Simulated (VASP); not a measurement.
# ScCuO2 (R-3m) in VASP: single point with r2SCAN

Aim: the single point of ScCuO2 with r2SCAN.

Program: VASP 6.6.1. These are calculated values, not measurements. Logs are shortened: lines on timing, memory, paths and dates and some standing lists are left out, and cuts for length are marked.

## (1) The cell of the first run

Symmetry: R-3m, No. 166, trigonal system. Conventional cell: a = 3.205 Å, b = 3.205 Å, c = 17.032 Å, α = 90.00°, β = 90.00°, γ = 120.00°. Sc (site symmetry -3m) has 6 O at 2.13 Å within 2.8 Å. O (site symmetry 3m) has 1 Cu at 1.79 Å and 3 Sc at 2.13 Å within 2.4 Å. Cu (site symmetry -3m) has 2 O at 1.79 Å within 2.4 Å.

## (2) Single point, r2SCAN

File POSCAR:

```
ScCuO2
1.0
   -1.6023788300      0.9251389400    -11.3545994300
    1.6023788300     -0.9251289700     -5.6772997100
   -1.6023788300     -2.7753968800      0.0000000000
Sc O Cu
2 4 2
Direct
    0.0000000000      0.5000000000      0.5000000000
    0.5000000000      0.5000000000      0.0000000000
    0.8948000000      0.8948000000      0.0000000000
    0.3948000000      0.8948000000      0.5000000000
    0.6052000000      0.1052000000      0.5000000000
    0.1052000000      0.1052000000      0.0000000000
    0.0000000000      0.0000000000      0.0000000000
    0.5000000000      0.0000000000      0.5000000000
```

File INCAR.step1:

```
PREC     = Accurate       # precision mode
ENCUT    = 520            # plane-wave cutoff, eV
ISMEAR   = -5             # smearing method
SIGMA    = 0.1            # smearing width, eV
LREAL    = F              # projectors in reciprocal space
LASPH    = T              # aspherical terms in the spheres
NELM     = 100            # most SCF steps
LMAXMIX  = 4              # l up to which the mixer works
NBANDS   = 44             # bands
GGA      = PE             # functional
ALGO     = Normal         # electronic algorithm
EDIFF    = 1E-4           # SCF threshold, eV
LWAVE    = T              # write WAVECAR
LCHARG   = F              # write CHGCAR
```

File INCAR.step2:

```
PREC     = Accurate       # precision mode
ENCUT    = 520            # plane-wave cutoff, eV
EDIFF    = 1E-7           # SCF threshold, eV
ISMEAR   = -1             # smearing method
SIGMA    = 0.1            # smearing width, eV
LREAL    = F              # projectors in reciprocal space
LASPH    = T              # aspherical terms in the spheres
NELM     = 100            # most SCF steps
ALGO     = Normal         # electronic algorithm
ISIF     = 2              # what is computed and relaxed
LWAVE    = F              # write WAVECAR
LCHARG   = F              # write CHGCAR
LMAXMIX  = 4              # l up to which the mixer works
METAGGA  = R2SCAN         # meta-GGA
LMIXTAU  = T            
LORBIT   = 11             # projections on sites
NBANDS   = 44             # bands
ISTART   = 1
```

File KPOINTS:

```
Automatic mesh
0
Gamma
  4 7 6
```

Potentials or basis: VASP PAW PBE potentials, release 64 (Sc_sv, O, Cu).

Command:

```
$ cat potpaw_PBE.64/Sc_sv/POTCAR potpaw_PBE.64/O/POTCAR potpaw_PBE.64/Cu/POTCAR > POTCAR
$ cp INCAR.step1 INCAR
$ mpirun -np 1 vasp_std > vasp.out
$ cp INCAR.step2 INCAR
$ mpirun -np 1 vasp_std > vasp.out
```

OUTCAR:

```text
PREC = Accurate
   ENCUT = 520
   EDIFF = 1E-7
   ISMEAR = -1
   LREAL = F
   LASPH = T
   NELM = 100
   ISIF = 2
   METAGGA = R2SCAN
   LORBIT = 11
   ISTART = 1

 ion  position               nearest neighbor table
   1  0.000  0.500  0.500-   6 2.13   3 2.13   6 2.13   3 2.13   4 2.13   5 2.13   2 3.20   2 3.20
                             2 3.20   2 3.20
   2  0.500  0.500  0.000-   4 2.13   5 2.13   4 2.13   5 2.13   6 2.13   3 2.13   1 3.20   1 3.20
                             1 3.20   1 3.20
   3  0.895  0.895  0.000-   7 1.79   1 2.13   1 2.13   2 2.13
   4  0.395  0.895  0.500-   8 1.79   2 2.13   2 2.13   1 2.13
   5  0.605  0.105  0.500-   8 1.79   2 2.13   2 2.13   1 2.13
   6  0.105  0.105  0.000-   7 1.79   1 2.13   1 2.13   2 2.13
   7  0.000  0.000  0.000-   3 1.79   6 1.79
   8  0.500  0.000  0.500-   5 1.79   4 1.79

  LATTYP: Found a simple monoclinic cell.
 ALAT       =     5.5508007598
 B/A-ratio  =     0.5773497838
 C/A-ratio  =     1.0757364434
 COS(beta)  =    -0.3098649620

  Lattice vectors:

 A1 = (  -4.8071364900,   2.7753968800,  -0.0000000100)
 A2 = (   1.6023788300,   2.7753968800,   0.0000000000)
 A3 = (   1.6023788300,  -0.9251289700,  -5.6772997100)

Analysis of symmetry for initial positions (statically):
=====================================================================
 Subroutine PRICEL returns following result:

  LATTYP: Found a trigonal (rhomboedric) cell.
 ALAT       =     5.9711986672
 COS(alpha) =     0.8559751768

  Lattice vectors:

 A1 = (   1.6023788300,  -0.9251289700,  -5.6772997100)
 A2 = (  -1.6023788300,  -0.9251289700,  -5.6772997150)
 A3 = (  -0.0000000000,   1.8502679100,  -5.6772997150)

   2 primitive cells build up your supercell.

 Routine SETGRP: Setting up the symmetry group for a
 simple monoclinic supercell.

 Subroutine GETGRP returns: Found  4 space group operations
 (whereof  4 operations were pure point group operations)
 out of a pool of  4 trial point group operations.

The static configuration has the point symmetry C_2h.

Analysis of symmetry for dynamics (positions and initial velocities):
=====================================================================
 Subroutine PRICEL returns following result:

  LATTYP: Found a trigonal (rhomboedric) cell.
 ALAT       =     5.9711986672
 COS(alpha) =     0.8559751768

  Lattice vectors:

 A1 = (   1.6023788300,  -0.9251289700,  -5.6772997100)
 A2 = (  -1.6023788300,  -0.9251289700,  -5.6772997150)
 A3 = (  -0.0000000000,   1.8502679100,  -5.6772997150)

   2 primitive cells build up your supercell.

 Routine SETGRP: Setting up the symmetry group for a
 simple monoclinic supercell.

 Subroutine GETGRP returns: Found  4 space group operations
 (whereof  4 operations were pure point group operations)
 out of a pool of  4 trial point group operations.

The dynamic configuration has the point symmetry C_2h.

 Subroutine INISYM returns: Found  4 space group operations
 (whereof  4 operations are pure point group operations),
 and found     2 'primitive' translations

----------------------------------------------------------------------------------------

                                     Primitive cell

  volume of cell :      50.4966

  direct lattice vectors                    reciprocal lattice vectors
     1.602378830 -0.925128970 -5.677299710     0.312036075 -0.180154415 -0.058713464
    -1.602378830 -0.925128970 -5.677299715    -0.312036074 -0.180154415 -0.058713464
    -0.000000000  1.850267910 -5.677299715     0.000000000  0.360308829 -0.058713148

  length of vectors
     5.971198667  5.971198672  5.971199494     0.365060811  0.365060811  0.365061209

  position of ions in fractional coordinates (direct lattice)
     0.500000000  0.500000000  0.500000000
     0.894800000  0.894800000  0.894800000
     0.105200000  0.105200000  0.105200000
     0.000000000  0.000000000  0.000000000

  ion indices of the primitive-cell ions
   primitive index   ion index
                 1           1
                 2           4
                 3           5
                 4           7

----------------------------------------------------------------------------------------

 KPOINTS: Automatic mesh

Automatic generation of k-mesh.
 Grid dimensions read from file:
 generate k-points for:    4    7    6

 Generating k-lattice:

  Cartesian coordinates                     Fractional coordinates (reciprocal lattice)
    -0.039004509  0.022519302 -0.014678326     0.250000000  0.000000000 -0.000000000
     0.044576582 -0.025736345 -0.008387638    -0.000000000  0.142857143  0.000000000
    -0.026003006 -0.045038604 -0.000000026    -0.000000000  0.000000000  0.166666667

  Length of vectors
     0.047370075  0.052151544  0.052006078

  Shift w.r.t. Gamma in fractional coordinates (k-lattice)
     0.000000000  0.000000000  0.000000000

 Subroutine IBZKPT returns following result:
 ===========================================

 Found     60 irreducible k-points:

 Following reciprocal coordinates:
            Coordinates               Weight
  0.000000  0.000000  0.000000      1.000000
  0.250000  0.000000 -0.000000      2.000000
  0.500000  0.000000 -0.000000      1.000000
 -0.000000  0.142857  0.000000      2.000000
  0.250000  0.142857 -0.000000      2.000000
  0.500000  0.142857 -0.000000      2.000000
[... 16 lines left out ...]
 -0.000000  0.285714  0.166667      4.000000
  0.250000  0.285714  0.166667      4.000000
 [... further k-points ...]
   k-points           NKPTS =     60   k-points in BZ     NKDIM =     60   number of bands    NBANDS=     44
   number of dos      NEDOS =    301   number of ions     NIONS =      8
   total plane-waves  NPLWV = 103680
   dimension x,y,z NGX =    90 NGY =   48 NGZ =   24
   dimension x,y,z NGXF=   180 NGYF=   96 NGZF=   48
   ions per type =               2   4   2
   NGX,Y,Z   is equivalent  to a cutoff of  13.01, 13.36, 12.45 a.u.
   NGXF,Y,Z  is equivalent  to a cutoff of  26.01, 26.73, 24.90 a.u.
 SYSTEM =  unknown system
   PREC   = accura    normal or accurate (medium, high low for compatibility)
   ISTART =      1    job   : 0-new  1-cont  2-samecut
   ICHARG =      0    charge: 1-file 2-atom 10-const
   ISPIN  =      1    spin polarized calculation?
   LNONCOLLINEAR =      F non collinear calculations
   LSORBIT =      F    spin-orbit coupling
   LASPH  =      T    aspherical Exc in radial PAW
   ENCUT  =  520.0 eV  38.22 Ry    6.18 a.u.  21.39 11.10  5.96*2*pi/ulx,y,z
   NELM   =    100;   NELMIN=  2; NELMDL=  0     # of ELM steps
   EDIFF  = 0.1E-06   stopping-criterion for ELM
   LREAL  =      F    real-space projection
   EDIFFG = 0.1E-05   stopping-criterion for IOM
   NSW    =      0    number of steps for IOM
   IBRION =     -1    ionic relax: 0-MD 1-quasi-New 2-CG
   NFREE  =      0    steps in history (QN), initial steepest desc. (CG)
   ISIF   =      2    stress and relaxation
   ISYM   =      2    0-nonsym 1-usesym 2-fastsym
   POTIM  = 0.5000    time-step for ionic-motion
   TEBEG  =    0.0;   TEEND  =   0.0 temperature during run
   PSTRESS=    0.0 pullay stress
   NELECT =      68.0000    total number of electrons
   NUPDOWN=      -1.0000    fix difference up-down
   EMIN   =  10.00;   EMAX   =-10.00  energy-range for DOS
   EFERMI =   0.00;   METHOD = LEGACY
   ISMEAR =    -1;   SIGMA  =   0.10  broadening in eV -4-tet -1-fermi 0-gaus
   EFERMI_NEDOS =   21; number of points for ismear=-14 and -15
   IALGO  =     38    algorithm
   IMIX   =      4    mixing-type and parameters
     AMIX     =   0.40;   BMIX     =  1.00
     AMIX_MAG =   1.60;   BMIX_MAG =  1.00
  volume/ion in A,a.u.               =      12.62        85.19
  Fermi-wavevector in a.u.,A,eV,Ry     =   1.434874  2.711519 28.012537  2.058863
  Thomas-Fermi vector in A             =   2.554235
   LORBIT       =     11    0 simple, 1 ext, 2 COOP (PROOUT), +10 PAW based schemes
   METAGGA = R2SCAN    functional components
   LHFCALC =     F    Hartree Fock is set to
   AEXX    =    0.0000 exact exchange contribution
   IVDW    =     0    specifies the selected vdW correction
   LEPSILON=     F    determine dielectric tensor
   LRPA    =     F    only Hartree local field effects (RPA)
 non-spin polarized calculation
  energy-cutoff  :      520.00
  volume of cell :      100.99
 maximum number of plane-waves:      2744
 NGX is ok and might be reduce to    90
   NGX = 43   NGY = 23   NGZ = 11

 number of electron      67.9999998 magnetization

 Free energy of the ion-electron system (eV)
  ---------------------------------------------------
  ext. energy  EPLUGINS =         0.00000000
  ---------------------------------------------------
  free energy    TOTEN  =       -88.99390337 eV

  energy without entropy =      -88.99389935  energy(sigma->0) =      -88.99390136

 E-fermi :   5.0862     XC(G=0): -11.4234

 val. band max:        3.8036793951   @ k =   0.5000  -0.0000   0.5000
 cond. band min:       6.1857045929   @ k =   0.5000  -0.0000   0.5000
 fundamental gap:      2.3820251978
 Fermi energy:         5.0861654437

 k-point     1 :       0.0000    0.0000    0.0000
  band No.  band energies     occupation
      1     -47.1252      2.00000
      2     -47.0612      2.00000
      3     -25.2345      2.00000
      4     -24.9616      2.00000
      5     -24.7627      2.00000
      6     -24.6943      2.00000
[... 36 lines left out ...]
     43       9.4908      0.00000
     44      10.3932      0.00000
[... 1040 lines left out ...]
      4     -24.8931      2.00000
      5     -24.8425      2.00000
      6     -24.8131      2.00000
[... 36 lines left out ...]
     43       9.8815      0.00000
     44       9.9542      0.00000

 [... further k-points ...]

------------------------ aborting loop because EDIFF is reached ----------------------------------------

  FORCE on cell =-STRESS in cart. coord.  units (eV):
  Direction    XX          YY          ZZ          XY          YZ          ZX
  --------------------------------------------------------------------------------------
  -------------------------------------------------------------------------------------
  Total        0.4713886      0.4779334      3.6477048      0.0056693      0.0011051     -0.0019177
  in kB        7.4782083      7.5820357     57.8679589      0.0899392      0.0175314     -0.0304229
  external PRESSURE =      24.3094010 kB  Pullay stress =       0.0000000 kB

 VOLUME and BASIS-vectors are now :
 -----------------------------------------------------------------------------
  energy-cutoff  :      520.00
  volume of cell :      100.99
      direct lattice vectors                 reciprocal lattice vectors
    -1.602378830  0.925138940-11.354599430    -0.156018037  0.090077207 -0.058713306
     1.602378830 -0.925128970 -5.677299710     0.312036075 -0.180154415 -0.058713464
    -1.602378830 -2.775396880  0.000000000    -0.156018037 -0.270231622 -0.000000158

 POSITION                                       TOTAL-FORCE (eV/Angst)
 -----------------------------------------------------------------------------------
      0.00000     -1.85026     -2.83865         0.000000      0.000000      0.000000
      0.00000      0.00000     -8.51595         0.000000      0.000000      0.000000
      0.00000      0.00001    -15.24014        -0.000162      0.000093      0.877361
      0.00000     -1.85026     -9.56284        -0.000162      0.000093      0.877361
     -1.60238     -0.92513     -7.46906         0.000162     -0.000093     -0.877361
      0.00000      0.00000     -1.79176         0.000162     -0.000093     -0.877361
      0.00000      0.00000      0.00000         0.000000      0.000000     -0.000000
     -1.60238     -0.92513     -5.67730         0.000000      0.000000     -0.000000
 -----------------------------------------------------------------------------------
    total drift:                                0.000000      0.000000      0.000000

  FREE ENERGIE OF THE ION-ELECTRON SYSTEM (eV)
  ---------------------------------------------------
  free  energy   TOTEN  =       -88.9939033691 eV

  energy  without entropy=      -88.9938993452  energy(sigma->0) =      -88.99390136

 total charge

# of ion       s       p       d       tot
------------------------------------------
    1        2.195   6.248   0.999   9.443
    2        2.195   6.248   0.999   9.443
    3        1.560   3.547   0.000   5.107
    4        1.560   3.547   0.000   5.107
    5        1.560   3.547   0.000   5.107
    6        1.560   3.547   0.000   5.107
    7        0.459   0.362   9.256  10.077
    8        0.459   0.362   9.256  10.077
--------------------------------------------------
tot         11.548  27.408  20.511  59.468
```

It took 16 min on 1 thread of Intel Xeon 6975P-C (Granite Rapids), shared host; peak memory 0.49 GiB.

Results:

- Free energy: -88.9939 eV
- Pressure: 2.4 GPa
- Largest force: 0.877 eV/Å
- Band gap on the k mesh: 2.38 eV
- Valence electrons inside the program's atomic spheres: Sc 9.44; O 5.11; Cu 10.08

Forces on the atoms (eV/Å):
```
Sc   0.000  0.000  0.000
Sc   0.000  0.000  0.000
O    0.000  0.000  0.877
O    0.000  0.000  0.877
O    0.000  0.000 -0.877
O    0.000  0.000 -0.877
Cu   0.000  0.000  0.000
Cu   0.000  0.000  0.000
```

Caveat: the stress differs along the axes, from 1 to 6 GPa; the PAW data sets were made with another functional, which shifts forces and pressure a little. r2SCAN opens gaps a little over a GGA but as a rule still falls short of measured ones.
